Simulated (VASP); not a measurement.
# Nb3Ir (Pm-3n) in VASP: further runs, part 2 of 2

VASP 6.6.1.

## 3. Single point, r2SCAN

Input file POSCAR:

```
Nb3Ir
1.0
    5.1484633500      0.0000000000      0.0000000000
    0.0000000000      5.1484633500      0.0000000000
    0.0000000000      0.0000000000      5.1484633500
Nb Ir
6 2
Direct
    0.2500000000      0.0000000000      0.5000000000
    0.5000000000      0.7500000000      0.0000000000
    0.7500000000      0.0000000000      0.5000000000
    0.5000000000      0.2500000000      0.0000000000
    0.0000000000      0.5000000000      0.7500000000
    0.0000000000      0.5000000000      0.2500000000
    0.0000000000      0.0000000000      0.0000000000
    0.5000000000      0.5000000000      0.5000000000
```

Input file INCAR.step1:

```
ALGO = Normal
EDIFF = 1E-4
ENCUT = 520
GGA = PE
ISMEAR = -1
LASPH = T
LCHARG = F
LREAL = F
LWAVE = T
NBANDS = 58
NELM = 100
PREC = Accurate
SIGMA = 0.1
```

Input file INCAR.step2:

```
ALGO = Normal
EDIFF = 1E-7
ENCUT = 520
ISIF = 2
ISMEAR = -1
ISTART = 1
LASPH = T
LCHARG = T
LELF = T
LMIXTAU = T
LREAL = F
LVHAR = T
LWAVE = F
METAGGA = R2SCAN
NBANDS = 58
NELM = 100
PREC = Accurate
SIGMA = 0.1
```

Input file KPOINTS:

```
k-points
0
Gamma
  7 7 7
```

Potentials or basis: VASP PAW PBE potentials, release 64 (Nb_sv, Ir).

Command:

```bash
$ cat potpaw_PBE.64/Nb_sv/POTCAR potpaw_PBE.64/Ir/POTCAR > POTCAR
$ cp INCAR.step1 INCAR
$ mpirun -np 1 vasp_std > vasp.out
$ cp INCAR.step2 INCAR
$ mpirun -np 1 vasp_std > vasp.out
```

OUTCAR:

```text
EDIFF = 1E-7
   ENCUT = 520
   ISIF = 2
   ISMEAR = -1
   ISTART = 1
   LASPH = T
   LREAL = F
   METAGGA = R2SCAN
   NELM = 100
   PREC = Accurate

 ion  position               nearest neighbor table
   1  0.250  0.000  0.500-   3 2.57   3 2.57   8 2.88   7 2.88   8 2.88   7 2.88
   2  0.500  0.750  0.000-   4 2.57   4 2.57   8 2.88   8 2.88   7 2.88   7 2.88
   3  0.750  0.000  0.500-   1 2.57   1 2.57   8 2.88   7 2.88   8 2.88   7 2.88
   4  0.500  0.250  0.000-   2 2.57   2 2.57   8 2.88   8 2.88   7 2.88   7 2.88
   5  0.000  0.500  0.750-   6 2.57   6 2.57   8 2.88   7 2.88   7 2.88   8 2.88
   6  0.000  0.500  0.250-   5 2.57   5 2.57   8 2.88   7 2.88   7 2.88   8 2.88
   7  0.000  0.000  0.000-   1 2.88   2 2.88   3 2.88   4 2.88   5 2.88   6 2.88   1 2.88   3 2.88
                             5 2.88   6 2.88   2 2.88   4 2.88
   8  0.500  0.500  0.500-   1 2.88   2 2.88   3 2.88   4 2.88   5 2.88   6 2.88   2 2.88   4 2.88
                             1 2.88   3 2.88   5 2.88   6 2.88

  LATTYP: Found a simple cubic cell.
 ALAT       =     5.1484633500

  Lattice vectors:

 A1 = (   5.1484633500,   0.0000000000,   0.0000000000)
 A2 = (   0.0000000000,   5.1484633500,   0.0000000000)
 A3 = (   0.0000000000,   0.0000000000,   5.1484633500)

Analysis of symmetry for initial positions (statically):
=====================================================================
 Subroutine PRICEL returns:
 Original cell was already a primitive cell.

 Routine SETGRP: Setting up the symmetry group for a
 simple cubic supercell.

 Subroutine GETGRP returns: Found 48 space group operations
 (whereof 24 operations were pure point group operations)
 out of a pool of 48 trial point group operations.

The static configuration has the point symmetry T_h .
 The point group associated with its full space group is O_h .

Analysis of symmetry for dynamics (positions and initial velocities):
[... 141 lines left out ...]
  Fermi-wavevector in a.u.,A,eV,Ry     =   1.455976  2.751396 28.842538  2.119867
  Thomas-Fermi vector in A             =   2.572948
   LORBIT       =      0    0 simple, 1 ext, 2 COOP (PROOUT), +10 PAW based schemes
   METAGGA = R2SCAN    functional components
   LHFCALC =     F    Hartree Fock is set to
   AEXX    =    0.0000 exact exchange contribution
   IVDW    =     0    specifies the selected vdW correction
   LEPSILON=     F    determine dielectric tensor
   LRPA    =     F    only Hartree local field effects (RPA)
 non-spin polarized calculation
  energy-cutoff  :      520.00
  volume of cell :      136.47
 maximum number of plane-waves:      3743
 NGX is ok and might be reduce to    40
   NGX = 19   NGY = 19   NGZ = 19

 number of electron      95.9999986 magnetization

 Free energy of the ion-electron system (eV)
  ---------------------------------------------------
  ext. energy  EPLUGINS =         0.00000000
  ---------------------------------------------------
  free energy    TOTEN  =      -257.86209572 eV

  energy without entropy =     -257.69122364  energy(sigma->0) =     -257.77665968

 E-fermi :  11.2076     XC(G=0): -13.9767

 val. band max:       11.2035853813   @ k =   0.4286   0.1429   0.1429
 cond. band min:      11.2154342678   @ k =   0.2857   0.2857   0.0000
 fundamental gap:      0.0118488865
 Fermi energy:        11.2076031830

 k-point     1 :       0.0000    0.0000    0.0000
  band No.  band energies     occupation
      1     -45.6338      2.00000
      2     -45.5248      2.00000
      3     -45.5248      2.00000
      4     -45.2170      2.00000
      5     -45.2170      2.00000
      6     -45.2170      2.00000
[... 1209 lines left out ...]
     57      13.6630      0.00000
     58      13.6815      0.00000

------------------------ aborting loop because EDIFF is reached ----------------------------------------

  FORCE on cell =-STRESS in cart. coord.  units (eV):
  Direction    XX          YY          ZZ          XY          YZ          ZX
  --------------------------------------------------------------------------------------
  -------------------------------------------------------------------------------------
  Total       -0.0506041     -0.0506041     -0.0506041      0.0000000     -0.0000000      0.0000000
  in kB       -0.5941050     -0.5941050     -0.5941050      0.0000000     -0.0000000      0.0000000
  external PRESSURE =      -0.5941050 kB  Pullay stress =       0.0000000 kB

 VOLUME and BASIS-vectors are now :
 -----------------------------------------------------------------------------
  energy-cutoff  :      520.00
  volume of cell :      136.47
      direct lattice vectors                 reciprocal lattice vectors
     5.148463350  0.000000000  0.000000000     0.194232712  0.000000000  0.000000000
     0.000000000  5.148463350  0.000000000     0.000000000  0.194232712  0.000000000
     0.000000000  0.000000000  5.148463350     0.000000000  0.000000000  0.194232712

 POSITION                                       TOTAL-FORCE (eV/Angst)
 -----------------------------------------------------------------------------------
      1.28712      0.00000      2.57423         0.000000      0.000000     -0.000000
      2.57423      3.86135      0.00000         0.000000     -0.000000      0.000000
      3.86135      0.00000      2.57423        -0.000000     -0.000000     -0.000000
      2.57423      1.28712      0.00000        -0.000000     -0.000000      0.000000
      0.00000      2.57423      3.86135         0.000000     -0.000000     -0.000000
      0.00000      2.57423      1.28712        -0.000000      0.000000      0.000000
      0.00000      0.00000      0.00000        -0.000000     -0.000000      0.000000
      2.57423      2.57423      2.57423        -0.000000     -0.000000      0.000000
 -----------------------------------------------------------------------------------
    total drift:                                0.000000     -0.000000      0.000000

  FREE ENERGIE OF THE ION-ELECTRON SYSTEM (eV)
  ---------------------------------------------------
  free  energy   TOTEN  =      -257.8620957180 eV

  energy  without entropy=     -257.6912236417  energy(sigma->0) =     -257.77665968
```

OSZICAR.step1:

```text
N       E                     dE             d eps       ncg     rms          rms(c)
DAV:   1     0.136908891501E+04    0.13691E+04   -0.50348E+04  2328   0.174E+03
DAV:   2     0.441031007424E+02   -0.13250E+04   -0.12941E+04  2468   0.713E+02
DAV:   3    -0.731719568914E+02   -0.11728E+03   -0.11013E+03  3728   0.160E+02
DAV:   4    -0.861117168700E+02   -0.12940E+02   -0.12500E+02  3960   0.481E+01
DAV:   5    -0.870240722668E+02   -0.91236E+00   -0.89958E+00  3936   0.131E+01    0.235E+01
DAV:   6    -0.835661567748E+02    0.34579E+01   -0.11383E+01  3208   0.211E+01    0.710E+00
DAV:   7    -0.831265882904E+02    0.43957E+00   -0.67825E+00  3584   0.148E+01    0.611E+00
DAV:   8    -0.825735842808E+02    0.55300E+00   -0.21225E+00  3248   0.799E+00    0.236E+00
DAV:   9    -0.825914850841E+02   -0.17901E-01   -0.22344E-01  3656   0.246E+00    0.925E-01
DAV:  10    -0.825965522920E+02   -0.50672E-02   -0.20423E-02  3528   0.912E-01    0.205E-01
DAV:  11    -0.825966130895E+02   -0.60797E-04   -0.26770E-03  3312   0.213E-01    0.101E-01
DAV:  12    -0.825966495131E+02   -0.36424E-04   -0.18657E-04  1808   0.126E-01
   1 F= -.82596650E+02 E0= -.82500746E+02  d E =-.191807E+00
```

Run time: 4.4 min. Hardware: 1 thread of Intel Xeon 6975P-C (Granite Rapids), shared host; peak memory 0.32 GiB.

What came out:

- Free energy: -257.8621 eV
- Pressure: -0.1 GPa
- Band gap on the k mesh: zero (bands 48 and 49 overlap by 1.35 eV)

Levels at points of the mesh, in eV from the Fermi level:
```
           k point  band 44  band 45  band 46  band 47  band 48  band 49  band 50  band 51  band 52  band 53
(0.00, 0.00, 0.00)    -1.80    -1.49    -1.49    -1.06    -1.06    -1.06     0.62     0.62     1.06     1.06
```

Caveat: the PAW data sets were made with another functional, which shifts forces and pressure a little; spin-orbit coupling is left out, which moves the levels of the heavy elements.

## 4. Single point, r2SCAN

This run uses another cell than the first one, of 17.40 Å³/atom.

Edit POSCAR of step 3 so:

```diff
@@ -2,5 +2,5 @@
 1.0
-    5.1484633500      0.0000000000      0.0000000000
-    0.0000000000      5.1484633500      0.0000000000
-    0.0000000000      0.0000000000      5.1484633500
+    5.1825601300      0.0000000000      0.0000000000
+    0.0000000000      5.1825601300      0.0000000000
+    0.0000000000      0.0000000000      5.1825601300
 Nb Ir
```

Input file INCAR.step1:

```
SYSTEM = Nb3Ir
ALGO = Normal
EDIFF = 1E-4
ENCUT = 520
GGA = PE
ISMEAR = -1
LASPH = .True.
LCHARG = .False.
LREAL = .False.
LWAVE = .True.
NBANDS = 58
NELM = 60
PREC = Accurate
SIGMA = 0.1
```

Input file INCAR.step2:

```
SYSTEM = Nb3Ir
ALGO = Normal
EDIFF = 1E-6
ENCUT = 520
ISIF = 2
ISMEAR = -1
ISTART = 1
LASPH = .True.
LCHARG = .True.
LELF = .True.
LMIXTAU = .True.
LREAL = .False.
LVHAR = .True.
LWAVE = .False.
METAGGA = R2SCAN
NBANDS = 58
NELM = 60
PREC = Accurate
SIGMA = 0.1
```

Input file KPOINTS:

```
k-points
0
Gamma
  7 7 7
  0 0 0
```

Potentials or basis: VASP PAW PBE potentials, release 64 (Nb_sv, Ir).

Command:

```bash
$ cat potpaw_PBE.64/Nb_sv/POTCAR potpaw_PBE.64/Ir/POTCAR > POTCAR
$ cp INCAR.step1 INCAR
$ mpirun -np 1 vasp_std > vasp.out
$ cp INCAR.step2 INCAR
$ mpirun -np 1 vasp_std > vasp.out
```

OUTCAR:

```text
SYSTEM = Nb3Ir
   EDIFF = 1E-6
   ENCUT = 520
   ISIF = 2
   ISMEAR = -1
   ISTART = 1
   LASPH = .True.
   LREAL = .False.
   METAGGA = R2SCAN
   NELM = 60
   PREC = Accurate

 ion  position               nearest neighbor table
   1  0.250  0.000  0.500-   3 2.59   3 2.59   8 2.90   7 2.90   8 2.90   7 2.90
   2  0.500  0.750  0.000-   4 2.59   4 2.59   8 2.90   8 2.90   7 2.90   7 2.90
   3  0.750  0.000  0.500-   1 2.59   1 2.59   8 2.90   7 2.90   8 2.90   7 2.90
   4  0.500  0.250  0.000-   2 2.59   2 2.59   8 2.90   8 2.90   7 2.90   7 2.90
   5  0.000  0.500  0.750-   6 2.59   6 2.59   8 2.90   7 2.90   7 2.90   8 2.90
   6  0.000  0.500  0.250-   5 2.59   5 2.59   8 2.90   7 2.90   7 2.90   8 2.90
   7  0.000  0.000  0.000-   1 2.90   2 2.90   3 2.90   4 2.90   5 2.90   6 2.90   1 2.90   3 2.90
                             5 2.90   6 2.90   2 2.90   4 2.90
   8  0.500  0.500  0.500-   1 2.90   2 2.90   3 2.90   4 2.90   5 2.90   6 2.90   2 2.90   4 2.90
                             1 2.90   3 2.90   5 2.90   6 2.90

  LATTYP: Found a simple cubic cell.
 ALAT       =     5.1825601300

  Lattice vectors:

 A1 = (   5.1825601300,   0.0000000000,   0.0000000000)
 A2 = (   0.0000000000,   5.1825601300,   0.0000000000)
 A3 = (   0.0000000000,   0.0000000000,   5.1825601300)

Analysis of symmetry for initial positions (statically):
=====================================================================
 Subroutine PRICEL returns:
 Original cell was already a primitive cell.

 Routine SETGRP: Setting up the symmetry group for a
 simple cubic supercell.

 Subroutine GETGRP returns: Found 48 space group operations
 (whereof 24 operations were pure point group operations)
 out of a pool of 48 trial point group operations.

The static configuration has the point symmetry T_h .
 The point group associated with its full space group is O_h .

[... 142 lines left out ...]
  Fermi-wavevector in a.u.,A,eV,Ry     =   1.446397  2.733294 28.464269  2.092065
  Thomas-Fermi vector in A             =   2.564470
   LORBIT       =      0    0 simple, 1 ext, 2 COOP (PROOUT), +10 PAW based schemes
   METAGGA = R2SCAN    functional components
   LHFCALC =     F    Hartree Fock is set to
   AEXX    =    0.0000 exact exchange contribution
   IVDW    =     0    specifies the selected vdW correction
   LEPSILON=     F    determine dielectric tensor
   LRPA    =     F    only Hartree local field effects (RPA)
 non-spin polarized calculation
  energy-cutoff  :      520.00
  volume of cell :      139.20
 maximum number of plane-waves:      3783
 NGX is ok and might be reduce to    40
   NGX = 19   NGY = 19   NGZ = 19

 number of electron      95.9999997 magnetization

 Free energy of the ion-electron system (eV)
  ---------------------------------------------------
  ext. energy  EPLUGINS =         0.00000000
  ---------------------------------------------------
  free energy    TOTEN  =      -257.82369945 eV

  energy without entropy =     -257.65257316  energy(sigma->0) =     -257.73813631

 E-fermi :  10.9200     XC(G=0): -13.8572

 val. band max:       10.9109618088   @ k =   0.4286   0.2857   0.1429
 cond. band min:      10.9354118574   @ k =   0.2857   0.2857   0.0000
 fundamental gap:      0.0244500486
 Fermi energy:        10.9199904189

 k-point     1 :       0.0000    0.0000    0.0000
  band No.  band energies     occupation
      1     -45.9457      2.00000
      2     -45.8458      2.00000
      3     -45.8458      2.00000
      4     -45.5580      2.00000
      5     -45.5580      2.00000
      6     -45.5580      2.00000
[... 1209 lines left out ...]
     57      13.3136      0.00000
     58      13.3240      0.00000

------------------------ aborting loop because EDIFF is reached ----------------------------------------

  FORCE on cell =-STRESS in cart. coord.  units (eV):
  Direction    XX          YY          ZZ          XY          YZ          ZX
  --------------------------------------------------------------------------------------
  -------------------------------------------------------------------------------------
  Total       -3.9030523     -3.9030523     -3.9030523      0.0000000      0.0000000      0.0000000
  in kB      -44.9243605    -44.9243605    -44.9243605      0.0000000      0.0000000      0.0000000
  external PRESSURE =     -44.9243605 kB  Pullay stress =       0.0000000 kB

 VOLUME and BASIS-vectors are now :
 -----------------------------------------------------------------------------
  energy-cutoff  :      520.00
  volume of cell :      139.20
      direct lattice vectors                 reciprocal lattice vectors
     5.182560130  0.000000000  0.000000000     0.192954828  0.000000000  0.000000000
     0.000000000  5.182560130  0.000000000     0.000000000  0.192954828  0.000000000
     0.000000000  0.000000000  5.182560130     0.000000000  0.000000000  0.192954828

 POSITION                                       TOTAL-FORCE (eV/Angst)
 -----------------------------------------------------------------------------------
      1.29564      0.00000      2.59128         0.000000      0.000000      0.000000
      2.59128      3.88692      0.00000         0.000000     -0.000000      0.000000
      3.88692      0.00000      2.59128        -0.000000      0.000000     -0.000000
      2.59128      1.29564      0.00000         0.000000      0.000000      0.000000
      0.00000      2.59128      3.88692        -0.000000      0.000000      0.000000
      0.00000      2.59128      1.29564         0.000000     -0.000000     -0.000000
      0.00000      0.00000      0.00000        -0.000000     -0.000000     -0.000000
      2.59128      2.59128      2.59128        -0.000000     -0.000000     -0.000000
 -----------------------------------------------------------------------------------
    total drift:                                0.000000     -0.000000      0.000000

  FREE ENERGIE OF THE ION-ELECTRON SYSTEM (eV)
  ---------------------------------------------------
  free  energy   TOTEN  =      -257.8236994538 eV

  energy  without entropy=     -257.6525731598  energy(sigma->0) =     -257.73813631
```

OSZICAR.step1:

```text
N       E                     dE             d eps       ncg     rms          rms(c)
DAV:   1     0.136123978928E+04    0.13612E+04   -0.50514E+04  2320   0.174E+03
DAV:   2     0.417317937868E+02   -0.13195E+04   -0.12873E+04  2490   0.710E+02
DAV:   3    -0.739175233485E+02   -0.11565E+03   -0.10941E+03  3712   0.160E+02
DAV:   4    -0.862495465821E+02   -0.12332E+02   -0.11973E+02  3896   0.473E+01
DAV:   5    -0.871306573124E+02   -0.88111E+00   -0.87105E+00  3944   0.128E+01    0.227E+01
DAV:   6    -0.835548896258E+02    0.35758E+01   -0.11479E+01  3192   0.212E+01    0.695E+00
DAV:   7    -0.831373662487E+02    0.41752E+00   -0.68437E+00  3600   0.148E+01    0.614E+00
DAV:   8    -0.825660293548E+02    0.57134E+00   -0.22195E+00  3238   0.811E+00    0.237E+00
DAV:   9    -0.825846357933E+02   -0.18606E-01   -0.22853E-01  3624   0.246E+00    0.900E-01
DAV:  10    -0.825895122046E+02   -0.48764E-02   -0.23608E-02  3572   0.969E-01    0.204E-01
DAV:  11    -0.825895448375E+02   -0.32633E-04   -0.32493E-03  3344   0.226E-01    0.118E-01
DAV:  12    -0.825896150022E+02   -0.70165E-04   -0.30840E-04  1992   0.151E-01
   1 F= -.82589615E+02 E0= -.82492808E+02  d E =-.193614E+00
```

Run time: 4.7 min. Hardware: 1 thread of Intel Xeon 6975P-C (Granite Rapids), shared host; peak memory 0.33 GiB.

What came out:

```
Free energy            : -257.8237 eV
Pressure               : -4.5 GPa
Band gap on the k mesh : zero (bands 48 and 49 overlap by 1.37 eV)
```

Caveat: the cell stands under tension; the PAW data sets were made with another functional, which shifts forces and pressure a little; spin-orbit coupling is left out, which moves the levels of the heavy elements.

## 5. The runs side by side

```csv
cell,k mesh,gap on the mesh (eV),pressure (GPa)
"a = 5.148 Å, 8 atoms",6 × 6 × 6,none,-0.2
"a = 5.148 Å, 8 atoms",7 × 7 × 7,none,-0.1
"a = 5.183 Å, 8 atoms",7 × 7 × 7,none,-4.5
```

Alike in all rows: task single point; level r2SCAN; potentials or basis VASP PAW PBE potentials, release 64 (Nb_sv, Ir); no spin polarisation; cutoff (eV) 520; smearing fermi-dirac 0.1 eV.

Caveats: the PAW data sets were made with another functional, which shifts forces and pressure a little; spin-orbit coupling is left out, which moves the levels of the heavy elements; the cell stands under tension (at least some runs).

Absolute energies hang on the potentials; compare differences alone.
